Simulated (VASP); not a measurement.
# CsCdCl3 (P4/mmm) in VASP: notebook

CsCdCl3 is run at these levels: r2SCAN; tasks: single point.

All numbers are computed with VASP 6.6.1; they aren't measurements. Logs are shortened: lines on timing, memory, paths and dates and some standing lists are left out, and cuts for length are marked.

**1. The cell of the first run**

Symmetry: P4/mmm, No. 123, tetragonal system. Conventional cell: a = 5.408 Å, b = 5.408 Å, c = 5.616 Å, α = 90.00°, β = 90.00°, γ = 90.00°. Cs (site symmetry 4/mmm) has 12 Cl at 3.82 to 3.90 Å and 8 Cd at 4.74 Å within 5.0 Å. Within 3.6 Å of Cd (site symmetry 4/mmm) lie 6 Cl at 2.70 to 2.81 Å. Within 3.6 Å of Cl (site symmetry mmm) lie 2 Cd at 2.70 Å. Within 3.9 Å of Cl (site symmetry 4/mmm) lie 2 Cd at 2.81 Å and 4 Cs at 3.82 Å and 8 Cl at 3.90 Å.

**2. Single point, r2SCAN (strain +0.040 along x and y, +0.080 along z)**

POSCAR

```
CsCdCl3
1.0
    5.4080000000      0.0000000000      0.0000000000
    0.0000000000      5.4080000000      0.0000000000
    0.0000000000      0.0000000000      5.6160000000
Cs Cd Cl
1 1 3
Direct
    0.0000000000      0.0000000000      0.0000000000
    0.5000000000      0.5000000000      0.5000000000
    0.0000000000      0.5000000000      0.5000000000
    0.5000000000      0.0000000000      0.5000000000
    0.5000000000      0.5000000000      0.0000000000
```

INCAR.step1

```
SYSTEM = CsCdCl3
PREC = Accurate ; ENCUT = 520
ISMEAR = 0 ; SIGMA = 0.05
LREAL = .FALSE. ; LASPH = .TRUE.
NELM = 100 ; NBANDS = 29
GGA = PE ; ALGO = Normal
EDIFF = 1E-4 ; LWAVE = .TRUE.
LCHARG = .FALSE.
```

INCAR.step2

```
SYSTEM = CsCdCl3
PREC = Accurate ; ENCUT = 520
EDIFF = 1E-7 ; ISMEAR = 0
SIGMA = 0.05 ; LREAL = .FALSE.
LASPH = .TRUE. ; NELM = 100
ALGO = Normal ; ISIF = 2
LWAVE = .FALSE. ; LCHARG = .FALSE.
METAGGA = R2SCAN ; LMIXTAU = .TRUE.
NBANDS = 29 ; ISTART = 1
```

KPOINTS

```
Automatic mesh
0
G
  6 6 6
  0 0 0
```

Potentials or basis: VASP PAW PBE potentials, release 64 (Cs_sv, Cd, Cl).

Started as:

```sh
cat potpaw_PBE.64/Cs_sv/POTCAR potpaw_PBE.64/Cd/POTCAR potpaw_PBE.64/Cl/POTCAR > POTCAR
cp INCAR.step1 INCAR
mpirun -np 1 vasp_std > vasp.out
cp INCAR.step2 INCAR
mpirun -np 1 vasp_std > vasp.out
```

OUTCAR:

```text
SYSTEM = CsCdCl3
   PREC = Accurate
   ENCUT = 520
   EDIFF = 1E-7
   ISMEAR = 0
   LREAL = .FALSE.
   LASPH = .TRUE.
   NELM = 100
   ISIF = 2
   METAGGA = R2SCAN
   ISTART = 1

 ion  position               nearest neighbor table
   1  0.000  0.000  0.000-
   2  0.500  0.500  0.500-   3 2.70   4 2.70   4 2.70   3 2.70   5 2.81   5 2.81
   3  0.000  0.500  0.500-   2 2.70   2 2.70
   4  0.500  0.000  0.500-   2 2.70   2 2.70
   5  0.500  0.500  0.000-   2 2.81   2 2.81

  LATTYP: Found a simple tetragonal cell.
 ALAT       =     5.4080000000
 C/A-ratio  =     1.0384615385

  Lattice vectors:

 A1 = (   5.4080000000,   0.0000000000,   0.0000000000)
 A2 = (   0.0000000000,   5.4080000000,   0.0000000000)
 A3 = (   0.0000000000,   0.0000000000,   5.6160000000)

Analysis of symmetry for initial positions (statically):
=====================================================================
 Subroutine PRICEL returns:
 Original cell was already a primitive cell.

 Routine SETGRP: Setting up the symmetry group for a
 simple tetragonal supercell.

 Subroutine GETGRP returns: Found 16 space group operations
 (whereof 16 operations were pure point group operations)
 out of a pool of 16 trial point group operations.

The static configuration has the point symmetry D_4h.

Analysis of symmetry for dynamics (positions and initial velocities):
=====================================================================
 Subroutine PRICEL returns:
 Original cell was already a primitive cell.

 Routine SETGRP: Setting up the symmetry group for a
 simple tetragonal supercell.

 Subroutine GETGRP returns: Found 16 space group operations
 (whereof 16 operations were pure point group operations)
 out of a pool of 16 trial point group operations.

The dynamic configuration has the point symmetry D_4h.

 Subroutine INISYM returns: Found 16 space group operations
 (whereof 16 operations are pure point group operations),
 and found     1 'primitive' translations

----------------------------------------------------------------------------------------

                                     Primitive cell

  volume of cell :     164.2481

  direct lattice vectors                    reciprocal lattice vectors
     5.408000000  0.000000000  0.000000000     0.184911243  0.000000000  0.000000000
     0.000000000  5.408000000  0.000000000     0.000000000  0.184911243  0.000000000
     0.000000000  0.000000000  5.616000000     0.000000000  0.000000000  0.178062678

  length of vectors
     5.408000000  5.408000000  5.616000000     0.184911243  0.184911243  0.178062678

  position of ions in fractional coordinates (direct lattice)
     0.000000000  0.000000000  0.000000000
     0.500000000  0.500000000  0.500000000
     0.000000000  0.500000000  0.500000000
     0.500000000  0.000000000  0.500000000
     0.500000000  0.500000000  0.000000000

  ion indices of the primitive-cell ions
   primitive index   ion index
                 1           1
                 2           2
                 3           3
                 4           4
                 5           5

----------------------------------------------------------------------------------------

 KPOINTS: Automatic mesh

Automatic generation of k-mesh.
 Grid dimensions read from file:
 generate k-points for:    6    6    6

 Generating k-lattice:

  Cartesian coordinates                     Fractional coordinates (reciprocal lattice)
     0.030818540  0.000000000  0.000000000     0.166666667  0.000000000  0.000000000
     0.000000000  0.030818540  0.000000000     0.000000000  0.166666667  0.000000000
     0.000000000  0.000000000  0.029677113     0.000000000  0.000000000  0.166666667

  Length of vectors
     0.030818540  0.030818540  0.029677113

  Shift w.r.t. Gamma in fractional coordinates (k-lattice)
     0.000000000  0.000000000  0.000000000

 Subroutine IBZKPT returns following result:
 ===========================================

 Found     40 irreducible k-points:

 Following reciprocal coordinates:
            Coordinates               Weight
  0.000000  0.000000  0.000000      1.000000
  0.166667  0.000000  0.000000      4.000000
  0.333333  0.000000  0.000000      4.000000
  0.500000  0.000000  0.000000      2.000000
  0.166667  0.166667  0.000000      4.000000
  0.333333  0.166667  0.000000      8.000000
[... 16 lines left out ...]
  0.333333  0.000000  0.333333      8.000000
  0.500000  0.000000  0.333333      4.000000
 [... further k-points ...]
   k-points           NKPTS =     40   k-points in BZ     NKDIM =     40   number of bands    NBANDS=     29
   number of dos      NEDOS =    301   number of ions     NIONS =      5
   total plane-waves  NPLWV =  67200
   dimension x,y,z NGX =    40 NGY =   40 NGZ =   42
   dimension x,y,z NGXF=    80 NGYF=   80 NGZF=   84
   ions per type =               1   1   3
   NGX,Y,Z   is equivalent  to a cutoff of  12.30, 12.30, 12.43 a.u.
   NGXF,Y,Z  is equivalent  to a cutoff of  24.59, 24.59, 24.87 a.u.
 SYSTEM =  CsCdCl3
   PREC   = accura    normal or accurate (medium, high low for compatibility)
   ISTART =      1    job   : 0-new  1-cont  2-samecut
   ICHARG =      0    charge: 1-file 2-atom 10-const
   ISPIN  =      1    spin polarized calculation?
   LNONCOLLINEAR =      F non collinear calculations
   LSORBIT =      F    spin-orbit coupling
   LASPH  =      T    aspherical Exc in radial PAW
   ENCUT  =  520.0 eV  38.22 Ry    6.18 a.u.  10.06 10.06 10.44*2*pi/ulx,y,z
   NELM   =    100;   NELMIN=  2; NELMDL=  0     # of ELM steps
   EDIFF  = 0.1E-06   stopping-criterion for ELM
   LREAL  =      F    real-space projection
   EDIFFG = 0.1E-05   stopping-criterion for IOM
   NSW    =      0    number of steps for IOM
   IBRION =     -1    ionic relax: 0-MD 1-quasi-New 2-CG
   NFREE  =      0    steps in history (QN), initial steepest desc. (CG)
   ISIF   =      2    stress and relaxation
   ISYM   =      2    0-nonsym 1-usesym 2-fastsym
   POTIM  = 0.5000    time-step for ionic-motion
   TEBEG  =    0.0;   TEEND  =   0.0 temperature during run
   PSTRESS=    0.0 pullay stress
   NELECT =      42.0000    total number of electrons
   NUPDOWN=      -1.0000    fix difference up-down
   EMIN   =  10.00;   EMAX   =-10.00  energy-range for DOS
   EFERMI =   0.00;   METHOD = LEGACY
   ISMEAR =     0;   SIGMA  =   0.05  broadening in eV -4-tet -1-fermi 0-gaus
   EFERMI_NEDOS =   21; number of points for ismear=-14 and -15
   IALGO  =     38    algorithm
   IMIX   =      4    mixing-type and parameters
     AMIX     =   0.40;   BMIX     =  1.00
     AMIX_MAG =   1.60;   BMIX_MAG =  1.00
  volume/ion in A,a.u.               =      32.85       221.68
  Fermi-wavevector in a.u.,A,eV,Ry     =   1.039101  1.963616 14.690631  1.079731
  Thomas-Fermi vector in A             =   2.173616
   LORBIT       =      0    0 simple, 1 ext, 2 COOP (PROOUT), +10 PAW based schemes
   METAGGA = R2SCAN    functional components
   LHFCALC =     F    Hartree Fock is set to
   AEXX    =    0.0000 exact exchange contribution
   IVDW    =     0    specifies the selected vdW correction
   LEPSILON=     F    determine dielectric tensor
   LRPA    =     F    only Hartree local field effects (RPA)
 non-spin polarized calculation
 Gauss-broadening in eV      SIGMA  =   0.05
  energy-cutoff  :      520.00
  volume of cell :      164.25
 maximum number of plane-waves:      4460
   NGX = 21   NGY = 21   NGZ = 21

 number of electron      42.0000001 magnetization

 Free energy of the ion-electron system (eV)
  ---------------------------------------------------
  ext. energy  EPLUGINS =         0.00000000
  ---------------------------------------------------
  free energy    TOTEN  =       -71.89377674 eV

  energy without entropy =      -71.89377674  energy(sigma->0) =      -71.89377674

 E-fermi :  -1.2780     XC(G=0):  -8.4223

 val. band max:       -1.5127016906   @ k =   0.5000   0.5000   0.5000
 cond. band min:       0.6368286168   @ k =   0.0000   0.0000   0.0000
 fundamental gap:      2.1495303074
 Fermi energy:        -1.2779929590

 k-point     1 :       0.0000    0.0000    0.0000
  band No.  band energies     occupation
      1     -20.9152      2.00000
      2     -15.0397      2.00000
      3     -14.7067      2.00000
      4     -14.5259      2.00000
      5      -8.0944      2.00000
      6      -8.0921      2.00000
[... 21 lines left out ...]
     28       6.8862      0.00000
     29       9.9549      0.00000

 k-point     2 :       0.1667    0.0000    0.0000
  band No.  band energies     occupation
      1     -20.9141      2.00000
      2     -15.0109      2.00000
      3     -14.7142      2.00000
      4     -14.5299      2.00000
      5      -8.1017      2.00000
      6      -8.0998      2.00000
[... 21 lines left out ...]
     28       7.1004      0.00000
     29       9.7377      0.00000

 k-point     3 :       0.3333    0.0000    0.0000
  band No.  band energies     occupation
      1     -20.9120      2.00000
      2     -14.9448      2.00000
      3     -14.7368      2.00000
      4     -14.5379      2.00000
      5      -8.2748      2.00000
      6      -8.1159      2.00000
[... 21 lines left out ...]
     28       7.6230      0.00000
     29       8.2605      0.00000

 k-point     4 :       0.5000    0.0000    0.0000
  band No.  band energies     occupation
      1     -20.9109      2.00000
      2     -14.9027      2.00000
      3     -14.7567      2.00000
      4     -14.5418      2.00000
      5      -8.3858      2.00000
      6      -8.1228      2.00000
[... 597 lines left out ...]
     28       7.5176      0.00000
     29       7.8112      0.00000

 k-point    23 :       0.3333    0.0000    0.3333
  band No.  band energies     occupation
      1     -20.9101      2.00000
      2     -14.9092      2.00000
      3     -14.7359      2.00000
      4     -14.5362      2.00000
      5      -8.3326      2.00000
      6      -8.1236      2.00000
[... 21 lines left out ...]
     28       7.6677      0.00000
     29       7.8006      0.00000

 k-point    24 :       0.5000    0.0000    0.3333
  band No.  band energies     occupation
      1     -20.9092      2.00000
      2     -14.8619      2.00000
      3     -14.7602      2.00000
      4     -14.5383      2.00000
      5      -8.4222      2.00000
      6      -8.1290      2.00000
[... 21 lines left out ...]
     28       7.7925      0.00000
     29       8.0490      0.00000

 [... further k-points ...]
[... 5 lines left out ...]
  --------------------------------------------------------------------------------------
  -------------------------------------------------------------------------------------
  Total       -2.9222544     -2.9222544     -3.7134711      0.0000000      0.0000000      0.0000000
  in kB      -28.5054654    -28.5054654    -36.2234793      0.0000000      0.0000000      0.0000000
  external PRESSURE =     -31.0781367 kB  Pullay stress =       0.0000000 kB

 VOLUME and BASIS-vectors are now :
 -----------------------------------------------------------------------------
  energy-cutoff  :      520.00
  volume of cell :      164.25
      direct lattice vectors                 reciprocal lattice vectors
     5.408000000  0.000000000  0.000000000     0.184911243  0.000000000  0.000000000
     0.000000000  5.408000000  0.000000000     0.000000000  0.184911243  0.000000000
     0.000000000  0.000000000  5.616000000     0.000000000  0.000000000  0.178062678

 POSITION                                       TOTAL-FORCE (eV/Angst)
 -----------------------------------------------------------------------------------
      0.00000      0.00000      0.00000         0.000000      0.000000      0.000000
      2.70400      2.70400      2.80800         0.000000      0.000000      0.000000
      0.00000      2.70400      2.80800         0.000000      0.000000      0.000000
      2.70400      0.00000      2.80800         0.000000      0.000000      0.000000
      2.70400      2.70400      0.00000         0.000000      0.000000      0.000000
 -----------------------------------------------------------------------------------
    total drift:                                0.000000      0.000000     -0.000000

  FREE ENERGIE OF THE ION-ELECTRON SYSTEM (eV)
  ---------------------------------------------------
  free  energy   TOTEN  =       -71.8937767362 eV

  energy  without entropy=      -71.8937767362  energy(sigma->0) =      -71.89377674
```

It took 4.9 min on 1 thread of AMD EPYC 9R45 (Zen 5), shared host; peak memory 0.36 GiB.

What came out:

```yaml
Free_energy: -71.8938 eV
Pressure: -3.1 GPa
Band_gap_on_the_k_mesh: 2.15 eV (least direct gap 2.42 eV)
```

Stress tensor (GPa, compression positive):
```
-2.85  0.00  0.00
 0.00 -2.85  0.00
 0.00  0.00 -3.62
```

Levels at points of the mesh, in eV from the valence-band top:
```tsv
k point	band 17	band 18	band 19	band 20	band 21	band 22	band 23	band 24	band 25	band 26
(0.00, 0.00, 0.00)	-0.46	-0.46	-0.29	-0.27	-0.27	2.15	6.60	7.05	7.17	8.24
(0.50, 0.00, 0.00)	-0.59	-0.59	-0.58	-0.45	-0.41	4.45	7.71	8.22	8.78	8.88
(0.50, 0.50, 0.00)	-0.70	-0.52	-0.52	-0.03	-0.01	6.06	7.82	7.82	8.64	8.98
(0.00, 0.00, 0.50)	-0.64	-0.46	-0.46	-0.43	-0.43	4.11	7.59	7.97	8.72	8.77
(0.50, 0.00, 0.50)	-0.71	-0.67	-0.56	-0.08	-0.02	5.80	7.60	7.93	8.55	8.81
(0.50, 0.50, 0.50)	-0.08	-0.03	0.00	0.00	0.00	6.52	6.72	6.72	7.41	8.37
```

Caveat: the cell differs from its parent crystal (strain +0.040 along x and y, +0.080 along z); the cell stands under tension; the PAW data sets were made with another functional, which shifts forces and pressure a little; spin-orbit coupling is left out, which moves the levels of the heavy elements. A k mesh can miss the band edges.

**3. Single point, r2SCAN (strain +0.080 along x and y, +0.040 along z)**

Edit POSCAR of step 2 so:

```diff
@@ -2,5 +2,5 @@
 1.0
-    5.4080000000      0.0000000000      0.0000000000
-    0.0000000000      5.4080000000      0.0000000000
-    0.0000000000      0.0000000000      5.6160000000
+    5.6160000000      0.0000000000      0.0000000000
+    0.0000000000      5.6160000000      0.0000000000
+    0.0000000000      0.0000000000      5.4080000000
 Cs Cd Cl
```

INCAR.step1

```
SYSTEM = CsCdCl3
  ALGO = Normal
  EDIFF = 1E-4
  ENCUT = 520
  GGA = PE
  ISMEAR = 0
  LASPH = .TRUE.
  LCHARG = .FALSE.
  LREAL = .FALSE.
  LWAVE = .TRUE.
  NBANDS = 29
  NELM = 60
  PREC = Accurate
  SIGMA = 0.05
```

INCAR.step2

```
SYSTEM = CsCdCl3
  ALGO = Normal
  EDIFF = 1E-6
  ENCUT = 520
  ISIF = 2
  ISMEAR = 0
  ISTART = 1
  LASPH = .TRUE.
  LCHARG = .TRUE.
  LELF = .TRUE.
  LMIXTAU = .TRUE.
  LREAL = .FALSE.
  LVHAR = .TRUE.
  LWAVE = .FALSE.
  METAGGA = R2SCAN
  NBANDS = 29
  NELM = 60
  PREC = Accurate
  SIGMA = 0.05
```

KPOINTS

```
k-points
0
G
  6 6 6
  0 0 0
```

Potentials or basis: VASP PAW PBE potentials, release 64 (Cs_sv, Cd, Cl).

Started as:

```sh
cat potpaw_PBE.64/Cs_sv/POTCAR potpaw_PBE.64/Cd/POTCAR potpaw_PBE.64/Cl/POTCAR > POTCAR
cp INCAR.step1 INCAR
mpirun -np 1 vasp_std > vasp.out
cp INCAR.step2 INCAR
mpirun -np 1 vasp_std > vasp.out
```

Wall time 5.6 min (1 thread of AMD EPYC 9R45 (Zen 5), shared host); peak memory 0.37 GiB.

It converged, with:

| Item | Value |
| --- | --- |
| Free energy | -71.7592 eV |
| Pressure | -3.7 GPa |
| Band gap on the k mesh | 2.00 eV (least direct gap 2.26 eV) |

Stress tensor (GPa, compression positive):
```
-3.98  0.00  0.00
 0.00 -3.98  0.00
 0.00  0.00 -3.29
```

Levels at points of the mesh, in eV from the valence-band top:
```csv
k point,band 18,band 19,band 20,band 21,band 22,band 23,band 24,band 25
"(0.00, 0.00, 0.00)",-0.39,-0.27,-0.27,-0.27,2.00,6.52,7.07,7.18
"(0.50, 0.00, 0.00)",-0.46,-0.45,-0.45,-0.39,3.98,7.48,8.01,8.64
"(0.50, 0.50, 0.00)",-0.54,-0.54,-0.14,-0.01,5.39,7.60,7.60,8.47
"(0.00, 0.00, 0.50)",-0.62,-0.54,-0.39,-0.39,4.32,7.62,8.25,8.72
"(0.50, 0.00, 0.50)",-0.56,-0.55,-0.11,-0.01,5.66,7.48,7.81,8.53
"(0.50, 0.50, 0.50)",-0.10,0.00,0.00,0.00,6.51,6.51,6.71,7.02
```

Caveat: the cell differs from its parent crystal (strain +0.080 along x and y, +0.040 along z); the cell stands under tension; the PAW data sets were made with another functional, which shifts forces and pressure a little; spin-orbit coupling is left out, which moves the levels of the heavy elements.
